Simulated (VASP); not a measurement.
# Ca2Si3Ag (P1) in VASP: single point with PBEsol

Aim: the single point of Ca2Si3Ag with PBEsol.

Program: VASP 6.6.1. These are calculated values, not measurements. Logs are shortened: lines on timing, memory, paths and dates and some standing lists are left out, and cuts for length are marked.

## Step 1: The cell of the first run

The typed cell holds 12 atoms: a = 8.332 Å, b = 5.953 Å, c = 8.249 Å, α = 69.71°, β = 42.08°, γ = 68.21°.

## Step 2: Single point, PBEsol

The input, INCAR:

```
SYSTEM = Ca2Si3Ag
PREC = Accurate
ENCUT = 520
EDIFF = 1E-6
ISMEAR = 1
SIGMA = 0.15
LREAL = .False.
LASPH = .True.
NELM = 80
ALGO = Normal
ISIF = 2
LWAVE = .False.
LCHARG = .False.
GGA = PS
NBANDS = 55
```

The input, KPOINTS:

```
regular mesh
0
Gamma
  3 3 3
  0 0 0
```

The input, POSCAR:

```
Ca2Si3Ag
1.0
    0.0000000000      7.1423909200      4.2910924800
    4.1268140200      0.0000000000      4.2910924800
    4.1268140200      7.1423909200      0.0000000000
Ca Si Ag
4 6 2
Direct
    0.2483462800      0.2435853225      0.7521901062
    0.7553723838      0.7493514202      0.2477373703
    0.2524051258      0.2520785249      0.2423251458
    0.7495411413      0.7531957561      0.7505339904
    0.8324743668      0.1617941137      0.3238345069
    0.1534863760      0.8390774105      0.6812649092
    0.6784167460      0.3247056570      0.1632341896
    0.3314219009      0.6664062792      0.8368620944
    0.1556575408      0.8418147858      0.1666546969
    0.8447213370      0.1732021919      0.8275538344
    0.6668284756      0.3304846842      0.6661359486
    0.3320617595      0.6683573692      0.3366993113
```

Potentials or basis: VASP PAW PBE potentials, release 64 (Ca_sv, Si, Ag).

Started as:

```sh
$ cat potpaw_PBE.64/Ca_sv/POTCAR potpaw_PBE.64/Si/POTCAR potpaw_PBE.64/Ag/POTCAR > POTCAR
$ mpirun -np 1 vasp_std > vasp.out
```

OUTCAR:

```text
SYSTEM = Ca2Si3Ag
   PREC = Accurate
   ENCUT = 520
   EDIFF = 1E-6
   ISMEAR = 1
   LREAL = .False.
   LASPH = .True.
   NELM = 80
   ISIF = 2
   GGA = PS

 ion  position               nearest neighbor table
   1  0.248  0.244  0.752-  10 3.10   9 3.13   7 3.13   6 3.14   5 3.14  11 3.22  12 3.22
   2  0.755  0.749  0.248-   9 3.11   5 3.11   6 3.11  11 3.21  12 3.22
   3  0.252  0.252  0.242-   8 3.15  11 3.17  12 3.21  11 3.22  12 3.24
   4  0.750  0.753  0.751-  11 3.17  12 3.20  12 3.22  11 3.24
   5  0.832  0.162  0.324-   7 2.25   9 2.30  11 2.46   2 3.11   1 3.14
   6  0.153  0.839  0.681-  10 2.30   8 2.38  12 2.43   2 3.11   1 3.14
   7  0.678  0.325  0.163-   5 2.25  10 2.35  12 2.47   1 3.13
   8  0.331  0.666  0.837-   9 2.36   6 2.38  11 2.40   3 3.15
   9  0.156  0.842  0.167-   5 2.30   8 2.36  12 2.47   2 3.11   1 3.13
  10  0.845  0.173  0.828-   6 2.30   7 2.35  11 2.43   1 3.10
  11  0.667  0.330  0.666-   8 2.40  10 2.43   5 2.46   3 3.17   4 3.17   2 3.21   1 3.22   3 3.22
                             4 3.24
  12  0.332  0.668  0.337-   6 2.43   7 2.47   9 2.47   4 3.20   3 3.21   1 3.22   4 3.22   2 3.22
                             3 3.24

  LATTYP: Found a face centered orthorhombic cell.
 ALAT       =     8.2536280400
 B/A-ratio  =     1.0398075753
 C/A-ratio  =     1.7307275989

  Lattice vectors:

 A1 = (   0.0000000000,   7.1423909200,  -4.2910924800)
 A2 = (   4.1268140200,   7.1423909200,   0.0000000000)
 A3 = (   4.1268140200,   0.0000000000,  -4.2910924800)

Analysis of symmetry for initial positions (statically):
=====================================================================
 Subroutine PRICEL returns:
 Original cell was already a primitive cell.

 Routine SETGRP: Setting up the symmetry group for a
 face centered orthorhombic supercell.

 Subroutine GETGRP returns: Found  1 space group operations
 (whereof  1 operations were pure point group operations)
 out of a pool of  8 trial point group operations.

The static configuration has the point symmetry C_1 .

Analysis of symmetry for dynamics (positions and initial velocities):
=====================================================================
 Subroutine PRICEL returns:
 Original cell was already a primitive cell.

 Routine SETGRP: Setting up the symmetry group for a
 face centered orthorhombic supercell.

 Subroutine GETGRP returns: Found  1 space group operations
 (whereof  1 operations were pure point group operations)
 out of a pool of  8 trial point group operations.

The dynamic configuration has the point symmetry C_1 .

 Subroutine INISYM returns: Found  1 space group operations
 (whereof  1 operations are pure point group operations),
 and found     1 'primitive' translations

----------------------------------------------------------------------------------------

                                     Primitive cell

  volume of cell :     252.9626

  direct lattice vectors                    reciprocal lattice vectors
     0.000000000  7.142390920  4.291092480    -0.121158840  0.070004569  0.116520444
     4.126814020  0.000000000  4.291092480     0.121158840 -0.070004569  0.116520444
     4.126814020  7.142390920  0.000000000     0.121158840  0.070004569 -0.116520444

  length of vectors
     8.332299966  5.953492137  8.248899442     0.182090961  0.182090961  0.182090961

  position of ions in fractional coordinates (direct lattice)
     0.248346280  0.243585323  0.752190106
     0.755372384  0.749351420  0.247737370
     0.252405126  0.252078525  0.242325146
     0.749541141  0.753195756  0.750533990
     0.832474367  0.161794114  0.323834507
     0.153486376  0.839077411  0.681264909
     0.678416746  0.324705657  0.163234190
     0.331421901  0.666406279  0.836862094
     0.155657541  0.841814786  0.166654697
     0.844721337  0.173202192  0.827553834
     0.666828476  0.330484684  0.666135949
     0.332061760  0.668357369  0.336699311

  ion indices of the primitive-cell ions
   primitive index   ion index
                 1           1
                 2           2
                 3           3
                 4           4
                 5           5
                 6           6
                 7           7
                 8           8
                 9           9
                10          10
                11          11
                12          12

----------------------------------------------------------------------------------------

 KPOINTS: regular mesh

Automatic generation of k-mesh.
 Grid dimensions read from file:
 generate k-points for:    3    3    3

 Generating k-lattice:

  Cartesian coordinates                     Fractional coordinates (reciprocal lattice)
    -0.040386280  0.023334856  0.038840148     0.333333333  0.000000000  0.000000000
     0.040386280 -0.023334856  0.038840148     0.000000000  0.333333333 -0.000000000
     0.040386280  0.023334856 -0.038840148     0.000000000 -0.000000000  0.333333333

  Length of vectors
     0.060696987  0.060696987  0.060696987

  Shift w.r.t. Gamma in fractional coordinates (k-lattice)
     0.000000000  0.000000000  0.000000000

 Subroutine IBZKPT returns following result:
 ===========================================

 Found     14 irreducible k-points:

 Following reciprocal coordinates:
            Coordinates               Weight
  0.000000  0.000000  0.000000      1.000000
  0.333333  0.000000  0.000000      2.000000
 -0.333333 -0.333333 -0.333333      2.000000
  0.000000  0.333333 -0.000000      2.000000
 -0.000000 -0.000000  0.333333      2.000000
  0.333333  0.333333  0.000000      2.000000
 -0.333333  0.333333  0.000000      2.000000
  0.333333  0.333333 -0.333333      2.000000
  0.333333  0.000000  0.333333      2.000000
 -0.333333 -0.000000  0.333333      2.000000
  0.333333 -0.333333  0.333333      2.000000
  0.000000  0.333333  0.333333      2.000000
 -0.333333  0.333333  0.333333      2.000000
  0.000000  0.333333 -0.333333      2.000000
   k-points           NKPTS =     14   k-points in BZ     NKDIM =     14   number of bands    NBANDS=     55
   number of dos      NEDOS =    301   number of ions     NIONS =     12
   total plane-waves  NPLWV = 196608
   dimension x,y,z NGX =    64 NGY =   48 NGZ =   64
   dimension x,y,z NGXF=   128 NGYF=   96 NGZF=  128
   ions per type =               4   6   2
   NGX,Y,Z   is equivalent  to a cutoff of  12.77, 13.40, 12.90 a.u.
   NGXF,Y,Z  is equivalent  to a cutoff of  25.54, 26.81, 25.80 a.u.
 SYSTEM =  Ca2Si3Ag
   PREC   = accura    normal or accurate (medium, high low for compatibility)
   ISTART =      0    job   : 0-new  1-cont  2-samecut
   ICHARG =      2    charge: 1-file 2-atom 10-const
   ISPIN  =      1    spin polarized calculation?
   LNONCOLLINEAR =      F non collinear calculations
   LSORBIT =      F    spin-orbit coupling
   LASPH  =      T    aspherical Exc in radial PAW
   ENCUT  =  520.0 eV  38.22 Ry    6.18 a.u.  15.49 11.07 15.34*2*pi/ulx,y,z
   NELM   =     80;   NELMIN=  2; NELMDL= -5     # of ELM steps
   EDIFF  = 0.1E-05   stopping-criterion for ELM
   LREAL  =      F    real-space projection
[... 7 lines left out ...]
   TEBEG  =    0.0;   TEEND  =   0.0 temperature during run
   PSTRESS=    0.0 pullay stress
   NELECT =      86.0000    total number of electrons
   NUPDOWN=      -1.0000    fix difference up-down
   EMIN   =  10.00;   EMAX   =-10.00  energy-range for DOS
   EFERMI =   0.00;   METHOD = LEGACY
   ISMEAR =     1;   SIGMA  =   0.15  broadening in eV -4-tet -1-fermi 0-gaus
   EFERMI_NEDOS =   21; number of points for ismear=-14 and -15
   IALGO  =     38    algorithm
   IMIX   =      4    mixing-type and parameters
     AMIX     =   0.40;   BMIX     =  1.00
     AMIX_MAG =   1.60;   BMIX_MAG =  1.00
  volume/ion in A,a.u.               =      21.08       142.26
  Fermi-wavevector in a.u.,A,eV,Ry     =   1.142586  2.159174 17.762440  1.305502
  Thomas-Fermi vector in A             =   2.279283
   LORBIT       =      0    0 simple, 1 ext, 2 COOP (PROOUT), +10 PAW based schemes
   GGA     = PS    functional components
   LHFCALC =     F    Hartree Fock is set to
   AEXX    =    0.0000 exact exchange contribution
   IVDW    =     0    specifies the selected vdW correction
   LEPSILON=     F    determine dielectric tensor
   LRPA    =     F    only Hartree local field effects (RPA)
 non-spin polarized calculation
 Methfessel and Paxton  Order N= 1 SIGMA  =   0.15
  energy-cutoff  :      520.00
  volume of cell :      252.96
 maximum number of plane-waves:      6834
 NGX is ok and might be reduce to    64
   NGX = 31   NGY = 23   NGZ = 31

 number of electron      85.9999999 magnetization

 Free energy of the ion-electron system (eV)
  ---------------------------------------------------
  ext. energy  EPLUGINS =         0.00000000
  ---------------------------------------------------
  free energy    TOTEN  =       -55.56107555 eV

  energy without entropy =      -55.57021759  energy(sigma->0) =      -55.56412290

 E-fermi :   5.7688     XC(G=0): -10.0335

 val. band max:        5.7316926367   @ k =   0.0000   0.0000   0.0000
 cond. band min:       5.8322635106   @ k =   0.3333   0.3333   0.0000
 fundamental gap:      0.1005708739
 Fermi energy:         5.7688312155

 k-point     1 :       0.0000    0.0000    0.0000
  band No.  band energies     occupation
      1     -35.1275      2.00000
      2     -35.1186      2.00000
      3     -34.9313      2.00000
      4     -34.9039      2.00000
      5     -16.2727      2.00000
      6     -16.2650      2.00000
[... 47 lines left out ...]
     54       9.1449      0.00000
[... 753 lines left out ...]
     54       9.1306      0.00000
     55       9.2528      0.00000

------------------------ aborting loop because EDIFF is reached ----------------------------------------

  FORCE on cell =-STRESS in cart. coord.  units (eV):
  Direction    XX          YY          ZZ          XY          YZ          ZX
  --------------------------------------------------------------------------------------
  -------------------------------------------------------------------------------------
  Total        0.0046269      0.1803017     -1.1565148     -0.5751043     -0.0031409     -0.0273504
  in kB        0.0293053      1.1419680     -7.3249626     -3.6425106     -0.0198937     -0.1732281
  external PRESSURE =      -2.0512298 kB  Pullay stress =       0.0000000 kB

 VOLUME and BASIS-vectors are now :
 -----------------------------------------------------------------------------
  energy-cutoff  :      520.00
  volume of cell :      252.96
      direct lattice vectors                 reciprocal lattice vectors
     0.000000000  7.142390920  4.291092480    -0.121158840  0.070004569  0.116520444
     4.126814020  0.000000000  4.291092480     0.121158840 -0.070004569  0.116520444
     4.126814020  7.142390920  0.000000000     0.121158840  0.070004569 -0.116520444

 POSITION                                       TOTAL-FORCE (eV/Angst)
 -----------------------------------------------------------------------------------
      4.10938      7.14622      2.11092         0.022522     -0.014729      0.047554
      4.11480      7.16460      6.45691         0.034434     -0.124494     -0.013050
      2.04031      3.53356      2.16479         0.098333      0.137715     -0.040837
      6.20561     10.71412      6.44838        -0.005601      0.004688     -0.047010
      2.00410      8.25881      4.26650         0.330583      0.656755      0.042766
      6.27417      5.96212      4.25918        -0.446610      0.505957      0.055311
      2.01364      6.01140      4.30449         0.122155     -0.913329     -0.042237
      6.20371      8.34434      4.28177         0.481826     -0.608725      0.037316
      4.16177      2.30208      4.28025        -0.524305      0.381962      0.053331
      4.12993     11.94404      4.36800         0.233628      0.108621     -0.133044
      4.11287      9.52055      4.27956        -0.220193     -0.051394      0.039739
      4.14768      4.77655      4.29289        -0.126770     -0.083028      0.000162
 -----------------------------------------------------------------------------------
    total drift:                                0.000052      0.000224      0.000003

  FREE ENERGIE OF THE ION-ELECTRON SYSTEM (eV)
  ---------------------------------------------------
  free  energy   TOTEN  =       -55.5610755523 eV

  energy  without entropy=      -55.5702175870  energy(sigma->0) =      -55.56412290
```

Run time: 6.1 min. Hardware: 1 thread of Oxide Virtual Turin-like, shared host; peak memory 0.53 GiB.

Results:

| Quantity | Value |
| --- | --- |
| Free energy | -55.5611 eV |
| Pressure | -0.2 GPa |
| Largest force | 0.922 eV/Å |
| Band gap on the k mesh | zero (band 43 reaches 5.88 eV, above the bottom of band 44 at 5.47 eV) |

Forces on the atoms (eV/Å):
```
Ca   0.023 -0.015  0.048
Ca   0.034 -0.124 -0.013
Ca   0.098  0.138 -0.041
Ca  -0.006  0.005 -0.047
Si   0.331  0.657  0.043
Si  -0.447  0.506  0.055
Si   0.122 -0.913 -0.042
Si   0.482 -0.609  0.037
Si  -0.524  0.382  0.053
Si   0.234  0.109 -0.133
Ag  -0.220 -0.051  0.040
Ag  -0.127 -0.083  0.000
```

Levels at points of the mesh, in eV from the Fermi level:
```
           k point  band 39  band 40  band 41  band 42  band 43  band 44  band 45  band 46  band 47  band 48
(0.00, 0.00, 0.00)    -1.49    -1.47    -0.78    -0.64    -0.57    -0.30    -0.04     0.55     1.41     1.59
```

Caveat: the k points lie up to 0.38 Å⁻¹ apart; the PAW data sets were made with another functional, which shifts forces and pressure a little.
